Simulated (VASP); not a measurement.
## A VASP study of ScGa3 (LDA): structure first, properties next

Aim: relax ScGa3 with LDA, compute its properties on that cell and hold them against experiment. The steps: first try, full relaxation (LDA), second relaxation, single point with fields (LDA), band structure (LDA), total and projected DOS (LDA), zone-centre phonons (LDA) and optical spectrum (LDA). The start is a cell from a database of measured crystal structures.

Program: VASP 6.6.1. Level of theory: LDA; plane waves and PAW (Sc_sv, Ga_d). Results are calculated unless marked as measured.

The experiments to compare with:

“Type-I superconductivity in ScGa3 and LuGa3 single crystals” (2012, arxiv:1205.6836) reports for ScGa3, cubic AuCu3-type, by powder X-ray diffraction (crushed flux-grown crystals, traces of Ga flux): lattice constant a (cubic lattice parameter a) 4.0919 Å [traces of residual Ga flux in the powder pattern; measurement temperature not stated].

Most raw output is cut from this account.

## 1. Set-up

Before any relaxation, the start is as follows. Symmetry: Pm-3m, No. 221, cubic system. The conventional cell has a = 4.095 Å, b = 4.095 Å, c = 4.095 Å, α = 90.00°, β = 90.00°, γ = 90.00°. Sc has 12 Ga at 2.90 Å nearest. Ga has 4 Sc at 2.90 Å and 8 Ga at 2.90 Å nearest. Farther neighbours are not listed.

As a file:

```
Sc Ga
1.0
     4.09500    0.00000    0.00000
     0.00000    4.09500    0.00000
     0.00000    0.00000    4.09500
Sc Ga
1 3
Direct
  0.00000 0.00000 0.00000
  0.00000 0.50000 0.50000
  0.50000 0.00000 0.50000
  0.50000 0.50000 0.00000
```

## 2. First try

This run is made with a changed input; what comes of it follows.

File INCAR:

```
SYSTEM = ScGa3
PREC = Accurate
ENCUT = 400
EDIFF = 1E-06
NELM = 82
ISMEAR = 1
SIGMA = 0.2
LREAL = .FALSE.
ALGO = Normal
GGA = CA
NBANDS = 31
LASPH = .TRUE.
LORBIT = 11
LWAVE = .FALSE.
LCHARG = .FALSE.
KPAR = 4
IBRION = 2
NSW = 3
ISIF = 3
EDIFFG = -0.01
```

File POSCAR:

```
ScGa3
1.0
    4.0950000000      0.0000000000      0.0000000000
    0.0000000000      4.0950000000      0.0000000000
    0.0000000000      0.0000000000      4.0950000000
Sc Ga
1 3
Direct
    0.0000000000      0.0000000000      0.0000000000
    0.0000000000      0.5000000000      0.5000000000
    0.5000000000      0.0000000000      0.5000000000
    0.5000000000      0.5000000000      0.0000000000
```

File KPOINTS:

```
Automatic mesh
0
Gamma
7 7 7
0 0 0
```

Potentials, in the order of the species: Sc_sv and Ga_d (LDA family, release 64).

Command:

```bash
$ mpirun -np 4 vasp_std
```

Elapsed: 22 s, on 4 MPI ranks of Intel Xeon Platinum 8488C (Sapphire Rapids), shared host; peak memory 0.63 GiB; 84 s of CPU time.

The run converged. In volume (within 0.3 %) and energy (within 2 meV an atom) it ends like the sound relaxation.

Settings moved from the usual: NELM = 82 and NSW = 3.

## 3. Full relaxation (LDA)

Properties are meant for the cell that this level of theory prefers, so cell and atoms are relaxed first (ISIF = 3) until forces and stress are small; EDIFFG sets the threshold.

INCAR: that of step 2 with these lines changed.

```diff
@@ -4,3 +4,3 @@
 EDIFF = 1E-06
-NELM = 82
+NELM = 100
 ISMEAR = 1
@@ -17,3 +17,3 @@
 IBRION = 2
-NSW = 3
+NSW = 60
 ISIF = 3
```

POSCAR is that of step 2.

KPOINTS is that of step 2.

Command:

```bash
$ mpirun -np 4 vasp_std
```

Elapsed: 25 s, on 4 MPI ranks; peak memory 0.64 GiB; 97 s of CPU time.

The k-mesh is coarse for a metal. The run keeps the 48 symmetry operations of its start, so it cannot find a distortion of lower symmetry.

The steps of the relaxation:

| step | energy less that of the first step (eV) | largest force (eV/Å) | pressure (GPa) | volume (Å³) |
| --- | --- | --- | --- | --- |
| 1 | 0.0000 | 0.0000 | -5.68 | 68.67 |
| 2 | -0.0940 | 0.0000 | 1.23 | 62.80 |
| 3 | -0.0971 | 0.0000 | -0.05 | 63.61 |

| conventional cell, symmetrised | before | after | change |
| --- | --- | --- | --- |
| a (Å) | 4.095 | 3.992 | -2.5 % |
| b (Å) | 4.095 | 3.992 | -2.5 % |
| c (Å) | 4.095 | 3.992 | -2.5 % |
| volume (Å³/atom) | 17.17 | 15.90 | -7.4 % |

The relaxed structure:

```xyz
4
Lattice="3.9919 0.0000 0.0000 0.0000 3.9919 0.0000 0.0000 0.0000 3.9919" Properties=species:S:1:pos:R:3 pbc="T T T"
Sc    0.0000    0.0000    0.0000
Ga    0.0000    1.9959    1.9959
Ga    1.9959    0.0000    1.9959
Ga    1.9959    1.9959    0.0000
```

Numbers from this step:

* electrons: 50
* bands: 31
* irreducible k-points: 20
* symmetry operations: 48
* free energy (TOTEN): -19.83 eV
* energy at zero smearing: -19.82 eV
* Fermi energy: 6.913 eV
* pressure: -0.05337 GPa
* metallic, judged on the points sampled: yes
* SCF cycles over all ionic steps: 29

It ends with forces that vanish by symmetry and a pressure of -0.05 GPa. The volume lies -7.4 % from that of the database's start, part of which can be the thermal and zero-point expansion of its experiment. LDA is known to overbind.

## 4. Second relaxation

The basis stayed that of the start cell while the cell moved. A rerun from the cell reached resets it; the error of the finite cutoff stays.

INCAR is that of step 3.

File POSCAR:

```
ScGa3
1.0
    3.9918721828      0.0000000000      0.0000000000
    0.0000000000      3.9918721828      0.0000000000
    0.0000000000      0.0000000000      3.9918721828
Sc Ga
1 3
Direct
    0.0000000000      0.0000000000      0.0000000000
    0.0000000000      0.5000000000      0.5000000000
    0.5000000000      0.0000000000      0.5000000000
    0.5000000000      0.5000000000      0.0000000000
```

KPOINTS is that of step 3.

Command:

```bash
$ mpirun -np 4 vasp_std
```

Wall time 11 s (4 MPI ranks); peak memory 0.6 GiB.

Little changed from the start: no atom moved by 0.005 Å and no cell edge by 0.1 %.

Numbers from this step:

- free energy (TOTEN): -19.82 eV
- energy at zero smearing: -19.81 eV
- Fermi energy: 6.912 eV
- pressure: -0.05232 GPa
- SCF cycles over all ionic steps: 13

It ends with forces that vanish by symmetry and a pressure of -0.05 GPa. The volume moved by under 0.01 %: the run met its threshold at the first step.

## 5. Single point with fields (LDA)

The relaxed cell gets a fresh self-consistent run, on a basis set for its own volume, to fix the density and to check the remaining stress.

INCAR: that of step 4 with these lines changed.

```diff
@@ -14,7 +14,5 @@
 LWAVE = .FALSE.
-LCHARG = .FALSE.
-KPAR = 4
-IBRION = 2
-NSW = 60
-ISIF = 3
-EDIFFG = -0.01
+LCHARG = .TRUE.
+ISIF = 2
+LELF = .TRUE.
+LVHAR = .TRUE.
```

POSCAR is that of step 4.

KPOINTS is that of step 4.

Command:

```bash
$ mpirun -np 4 vasp_std
```

Wall time 11 s (4 MPI ranks); peak memory 0.48 GiB.

Numbers from this step:

* SCF cycles: 13
* bands: 32
* pressure: -0.04753 GPa

Valence electrons inside each PAW sphere by angular momentum. Sphere charges, by row:

| atom | s (e) | p (e) | d (e) | tot (e) |
| --- | --- | --- | --- | --- |
| Sc1 | 2.181 | 6.146 | 1.336 | 9.664 |
| Ga2 | 0.948 | 0.802 | 9.973 | 11.72 |
| Ga3 | 0.948 | 0.802 | 9.973 | 11.72 |
| Ga4 | 0.948 | 0.802 | 9.973 | 11.72 |

ELF in the ac plane at fractional y = 0.000, with atoms of Sc and Ga within 0.2 Å of it. It is the smooth field of the valence electrons, not physical close to the nuclei.

Values, 13 rows by 14 columns, each cell a mean:
```
0.83 0.79 0.64 0.29 0.10 0.18 0.29 0.33 0.27 0.14 0.11 0.40 0.72 0.80
0.73 0.68 0.47 0.18 0.14 0.30 0.39 0.42 0.38 0.24 0.12 0.25 0.56 0.70
0.37 0.30 0.17 0.16 0.30 0.39 0.39 0.39 0.40 0.37 0.25 0.14 0.20 0.32
0.10 0.10 0.16 0.30 0.37 0.37 0.35 0.34 0.36 0.38 0.37 0.26 0.13 0.10
0.15 0.20 0.33 0.39 0.37 0.31 0.19 0.15 0.22 0.34 0.38 0.39 0.29 0.18
0.27 0.32 0.41 0.39 0.35 0.19 0.08 0.11 0.09 0.25 0.36 0.40 0.39 0.30
0.29 0.34 0.42 0.39 0.34 0.16 0.08 0.17 0.08 0.23 0.36 0.40 0.41 0.32
0.20 0.25 0.37 0.39 0.37 0.26 0.14 0.10 0.16 0.31 0.37 0.40 0.33 0.23
0.09 0.11 0.22 0.35 0.38 0.36 0.32 0.29 0.33 0.37 0.38 0.32 0.17 0.10
0.24 0.20 0.14 0.19 0.33 0.39 0.38 0.37 0.38 0.38 0.30 0.16 0.15 0.21
0.63 0.56 0.34 0.14 0.19 0.35 0.42 0.43 0.41 0.31 0.15 0.18 0.43 0.59
0.81 0.77 0.61 0.26 0.10 0.21 0.32 0.35 0.30 0.16 0.11 0.37 0.69 0.78
0.85 0.81 0.68 0.34 0.09 0.15 0.26 0.29 0.24 0.11 0.12 0.46 0.75 0.83
```
Columns run along a (4.0 Å), rows up along c (4.0 Å). Atoms in or near the plane, at fractional coordinates: Sc at (0.00, 0.00), Ga at (0.50, 0.50).

Valence density in the ac plane at fractional y = 0.000, with atoms of Sc and Ga within 0.2 Å of it. It is the smooth field of the valence electrons, not physical close to the nuclei.

Ten even steps from '0' (0 e/Å³) to '9' (15 e/Å³), each cell a mean:
```
53100000000024
21000000000001
00000000000000
00000000000000
00000133200000
00000368610000
00000379620000
00000145310000
00000011000000
00000000000000
10000000000001
43100000000013
64100000000025
```
Columns run along a (4.0 Å), rows up along c (4.0 Å). Atoms in or near the plane, at fractional coordinates: Sc at (0.00, 0.00), Ga at (0.50, 0.50).

Electrostatic potential energy in the ac plane at fractional y = 0.000, with atoms of Sc and Ga within 0.2 Å of it. With pseudopotentials it is smooth inside the atoms' cores, unlike the true potential.

Ten even steps from '_' (-47 eV) to '@' (2 eV), each cell a mean:
```
----++##%%@@@@@@@@@@%%**==--
==++**##@@@@@@@@@@@@%%##++==
**##%%%%@@@@@@%%@@@@@@%%##**
%%%%@@@@%%##**++**%%@@@@%%%%
@@@@@@@@##==....::++%%@@@@@@
@@@@@@%%++..______--##@@@@@@
@@@@@@%%++..______::**@@@@@@
@@@@@@@@**--..__..==##@@@@@@
@@@@@@@@%%**==--==##%%@@@@@@
####%%%%@@%%%%%%%%@@@@%%%%##
++++##%%@@@@@@@@@@@@%%%%**++
--==++##%%@@@@@@@@@@%%**====
----==**%%@@@@@@@@@@%%**==--
```
Columns run along a (4.0 Å; values clipped at the 3rd and 97th percentile), rows up along c (4.0 Å). Atoms in or near the plane, at fractional coordinates: Sc at (0.00, 0.00), Ga at (0.50, 0.50).

In this run the pressure is -0.05 GPa, small enough to go on; single stress components reach 0.05 GPa.

## 6. Band structure (LDA)

Levels along the symmetry lines show where the bands peak and cross; KPOINTS_OPT computes them in the converged potential.

File INCAR:

```
SYSTEM = ScGa3
PREC = Accurate
ENCUT = 400
EDIFF = 1E-06
NELM = 100
ISMEAR = 1
SIGMA = 0.2
LREAL = .FALSE.
ALGO = Normal
GGA = CA
NBANDS = 39
LASPH = .TRUE.
LORBIT = 11
LWAVE = .FALSE.
LCHARG = .FALSE.
KPAR = 4
```

POSCAR is that of step 5.

KPOINTS is that of step 5.

File KPOINTS_OPT:

```
Line mode
16
Line-mode
Reciprocal
  0.00000000   0.00000000   0.00000000 GAMMA
  0.00000000   0.50000000   0.00000000 X

  0.00000000   0.50000000   0.00000000 X
  0.50000000   0.50000000   0.00000000 M

  0.50000000   0.50000000   0.00000000 M
  0.00000000   0.00000000   0.00000000 GAMMA

  0.00000000   0.00000000   0.00000000 GAMMA
  0.50000000   0.50000000   0.50000000 R

  0.50000000   0.50000000   0.50000000 R
  0.00000000   0.50000000   0.00000000 X

  0.50000000   0.50000000   0.00000000 M
  0.50000000   0.50000000   0.50000000 R
```

Command:

```bash
$ mpirun -np 4 vasp_std
```

Elapsed: 37 s, on 4 MPI ranks; peak memory 0.74 GiB.

Spin-orbit coupling is off here; it would split degenerate levels.

This step gave:

| Quantity | Value |
| --- | --- |
| bands | 39 |
| Fermi energy | 6.913 eV |
| pressure | -0.09968 GPa |

The electronic bands at the labelled points (eV, zero at the Fermi level; # counts the bands kept in this run):

| point | #3 | #4 | #5 | #6 | #7 | #8 | #9 | #10 |
| --- | --- | --- | --- | --- | --- | --- | --- | --- |
| Γ | -3.21 | -2.06 | -2.06 | -2.06 | 1.86 | 1.86 | 1.86 | 3.31 |
| 0.47 of the way | -2.78 | -1.93 | -1.93 | -0.17 | 1.55 | 1.56 | 1.56 | 1.91 |
| X | -1.81 | -1.81 | -1.32 | -1.02 | 1.61 | 1.61 | 1.97 | 2.05 |
| 0.47 of the way | -4.44 | -2.53 | -1.37 | 0.17 | 1.07 | 1.17 | 2.27 | 2.38 |
| M | -6.67 | -4.58 | -0.50 | -0.50 | 1.46 | 2.09 | 2.43 | 2.46 |
| 0.47 of the way | -5.43 | -1.57 | -1.53 | -0.21 | 0.31 | 1.52 | 2.88 | 3.17 |
| Γ | -3.21 | -2.06 | -2.06 | -2.06 | 1.86 | 1.86 | 1.86 | 3.31 |
| 0.53 of the way | -5.43 | -4.00 | -1.44 | -1.44 | 0.86 | 2.35 | 2.35 | 3.07 |
| R | -5.82 | -4.85 | -3.16 | -3.16 | -3.16 | 2.71 | 2.71 | 2.72 |
| 0.47 of the way | -4.90 | -3.10 | -2.60 | -2.22 | -0.17 | 2.44 | 2.80 | 3.18 |
| X | -1.81 | -1.81 | -1.32 | -1.02 | 1.61 | 1.61 | 1.97 | 2.05 |
| jump to M | -6.67 | -4.58 | -0.50 | -0.50 | 1.46 | 2.09 | 2.43 | 2.46 |
| 0.53 of the way | -6.29 | -3.90 | -2.46 | -2.05 | -2.05 | 2.58 | 2.60 | 3.93 |
| R | -5.82 | -4.85 | -3.16 | -3.16 | -3.16 | 2.71 | 2.71 | 2.72 |

Of the projections kept (Sc, Ga), the largest for each band there, as a share of the weight inside these atoms' spheres; weight between the spheres isn't counted:

| point | #3 | #4 | #5 | #6 | #7 | #8 | #9 | #10 |
| --- | --- | --- | --- | --- | --- | --- | --- | --- |
| Γ | Ga 0.74 | Ga 0.90 | Ga 0.90 | Ga 0.90 | Sc 0.92 | Sc 0.92 | Sc 0.92 | Ga 0.55 |
| X | Ga 0.60 | Ga 0.60 | Sc 0.64 | Ga 1.00 | Ga 0.84 | Ga 0.84 | Sc 0.95 | Sc 0.85 |
| M | Ga 0.92 | Ga 0.64 | Sc 0.61 | Sc 0.61 | Ga 0.59 | Ga 1.00 | Sc 0.95 | Sc 0.94 |
| Γ | Ga 0.74 | Ga 0.90 | Ga 0.90 | Ga 0.90 | Sc 0.92 | Sc 0.92 | Sc 0.92 | Ga 0.55 |
| R | Ga 0.87 | Ga 1.00 | Ga 0.80 | Ga 0.80 | Ga 0.80 | Sc 0.98 | Sc 0.98 | Sc 0.71 |
| X | Ga 0.60 | Ga 0.60 | Sc 0.64 | Ga 1.00 | Ga 0.84 | Ga 0.84 | Sc 0.95 | Sc 0.85 |

There is no gap at this level.

## 7. Total and projected DOS (LDA)

A density of states needs more k-points than a total energy, and tetrahedra (ISMEAR = -5) or a smearing that fits the mesh; LORBIT projects the states on the PAW spheres. The mesh is finer than in the run before.

INCAR: that of step 6 with these lines changed.

```diff
@@ -5,3 +5,3 @@
 NELM = 100
-ISMEAR = 1
+ISMEAR = -5
 SIGMA = 0.2
@@ -16 +16,2 @@
 KPAR = 4
+NEDOS = 2001
```

POSCAR is that of step 6.

File KPOINTS:

```
Automatic mesh
0
Gamma
10 10 10
0 0 0
```

Command:

```bash
$ mpirun -np 4 vasp_std
```

It took 26 s on 4 MPI ranks; peak memory 0.79 GiB.

With tetrahedra the forces and stress of a metal are not exact derivatives of the energy.

This step gave:

* SCF cycles: 15
* irreducible k-points: 56
* free energy (TOTEN): -19.83 eV
* Fermi energy: 6.936 eV
* pressure: 0.2467 GPa
* DOS at the Fermi level, one point of the energy grid: 1.870 states/eV/cell

The density of states has structure finer than the step of the table below, so its rows give means over 0.5 eV, whole bins alone (the curve runs from -12.0 to 4.58 eV). Peaks (eV: height): total -1.50: 2.61, 2.34: 5.59, 3.53: 3.49, 4.37: 3.97; Sc d -1.50: 0.670, 2.41: 3.54, 3.18: 1.70, 4.02: 1.47; Ga p -1.99: 0.841, -1.50: 0.714, 0.88: 0.584, 4.37: 0.851; Ga s -9.40: 0.396, -6.18: 0.633, -5.76: 0.627, 3.60: 0.414; Ga d 1.08: 0.122, 2.34: 0.195, 3.25: 0.210, 4.37: 0.268.

States under -12.0 eV and over 4.6 eV are left out. The density of states by energy, zero at the Fermi level; means over each step; values in states/eV/cell:

| energy (eV) | total | Sc d | Ga p | Ga s | Ga d | Sc p | Sc s |
| --- | --- | --- | --- | --- | --- | --- | --- |
| -11.5 | 0.0400 | 0 | 2.5e-4 | 0.0198 | 1.2e-4 | 9.3e-5 | 0.00197 |
| -11.0 | 0.263 | 4.8e-5 | 0.00410 | 0.128 | 9.5e-4 | 0.00175 | 0.0117 |
| -10.5 | 0.414 | 5.3e-4 | 0.0121 | 0.198 | 0.00208 | 0.00505 | 0.0155 |
| -10.0 | 0.558 | 0.00168 | 0.0237 | 0.263 | 0.00386 | 0.00974 | 0.0159 |
| -9.5 | 0.789 | 0.00452 | 0.0434 | 0.369 | 0.00689 | 0.0178 | 0.0136 |
| -9.0 | 0.726 | 0.00864 | 0.0507 | 0.332 | 0.00723 | 0.0162 | 0.00799 |
| -8.5 | 0.596 | 0.0123 | 0.0521 | 0.262 | 0.00624 | 0.0111 | 0.00471 |
| -8.0 | 0.612 | 0.0142 | 0.0631 | 0.251 | 0.00659 | 0.00801 | 0.0149 |
| -7.5 | 0.682 | 0.0134 | 0.0734 | 0.272 | 0.00956 | 0.0115 | 0.0225 |
| -7.0 | 0.985 | 0.0178 | 0.100 | 0.409 | 0.0192 | 0.0255 | 0.0242 |
| -6.5 | 1.28 | 0.0312 | 0.120 | 0.556 | 0.0319 | 0.0373 | 0.0183 |
| -6.0 | 1.29 | 0.0573 | 0.120 | 0.568 | 0.0381 | 0.0282 | 0.0115 |
| -5.5 | 1.14 | 0.0644 | 0.129 | 0.473 | 0.0314 | 0.0191 | 0.0109 |
| -5.0 | 0.811 | 0.0540 | 0.109 | 0.317 | 0.0210 | 0.0127 | 0.00700 |
| -4.5 | 0.726 | 0.0546 | 0.113 | 0.258 | 0.0183 | 0.0110 | 0.00781 |
| -4.0 | 0.930 | 0.0706 | 0.213 | 0.207 | 0.0213 | 0.0163 | 0.0249 |
| -3.5 | 1.24 | 0.102 | 0.338 | 0.180 | 0.0291 | 0.0253 | 0.0406 |
| -3.0 | 1.41 | 0.127 | 0.439 | 0.122 | 0.0329 | 0.0433 | 0.0319 |
| -2.5 | 1.72 | 0.205 | 0.568 | 0.0850 | 0.0435 | 0.0560 | 0.0231 |
| -2.0 | 2.30 | 0.386 | 0.756 | 0.0750 | 0.0647 | 0.0580 | 0.0170 |
| -1.5 | 2.18 | 0.532 | 0.611 | 0.0773 | 0.0804 | 0.0339 | 0.0123 |
| -1.0 | 1.29 | 0.348 | 0.346 | 0.0552 | 0.0504 | 0.0170 | 0.00954 |
| -0.5 | 1.20 | 0.362 | 0.298 | 0.0727 | 0.0498 | 0.0118 | 0.0124 |
| 0.0 | 1.61 | 0.404 | 0.364 | 0.221 | 0.0724 | 0.0153 | 0.0295 |
| 0.5 | 1.10 | 0.292 | 0.258 | 0.144 | 0.0514 | 0.0118 | 0.0116 |
| 1.0 | 2.37 | 0.703 | 0.517 | 0.292 | 0.112 | 0.0320 | 0.0218 |
| 1.5 | 1.55 | 0.641 | 0.280 | 0.0843 | 0.0773 | 0.0261 | 0.0260 |
| 2.0 | 3.22 | 1.74 | 0.393 | 0.172 | 0.129 | 0.0319 | 0.0685 |
| 2.5 | 4.59 | 2.94 | 0.376 | 0.209 | 0.153 | 0.0417 | 0.0656 |
| 3.0 | 2.56 | 1.35 | 0.253 | 0.274 | 0.117 | 0.0402 | 0.0612 |
| 3.5 | 3.24 | 1.44 | 0.435 | 0.360 | 0.175 | 0.0723 | 0.0917 |
| 4.0 | 2.63 | 1.19 | 0.378 | 0.311 | 0.127 | 0.0769 | 0.0280 |

The finer mesh and the other smearing move the Fermi level by +0.02 eV from the 7×7×7 run, a small shift, which tests the Fermi level alone. Of the states within 0.3 eV of the Fermi level, the largest shares in the PAW spheres are Sc d 25 %, Ga p 23 % and Ga s 14 %. The rest lies in smaller channels or between the spheres.

[end of part 1 of 2]

[Lines on the potential files, build, host, timing and source positions are cut from VASP's logs without a mark.]

[Logs are printed without paths, hosts, clocks, repeated set-up lines and the standing remarks that a program may print on its own settings, such as how far it seeks lower states.]

[Hosts, paths, dates, database ids (printed as entryN), source tags and the programs' standing remarks are cut or masked in the printed files.]

[A measured line is paired with the nearest computed mode of its activity, which favours agreement.]

[In band tables of VASP the shares of atoms and orbitals are scaled to a sum of 1 inside the atoms' spheres.]
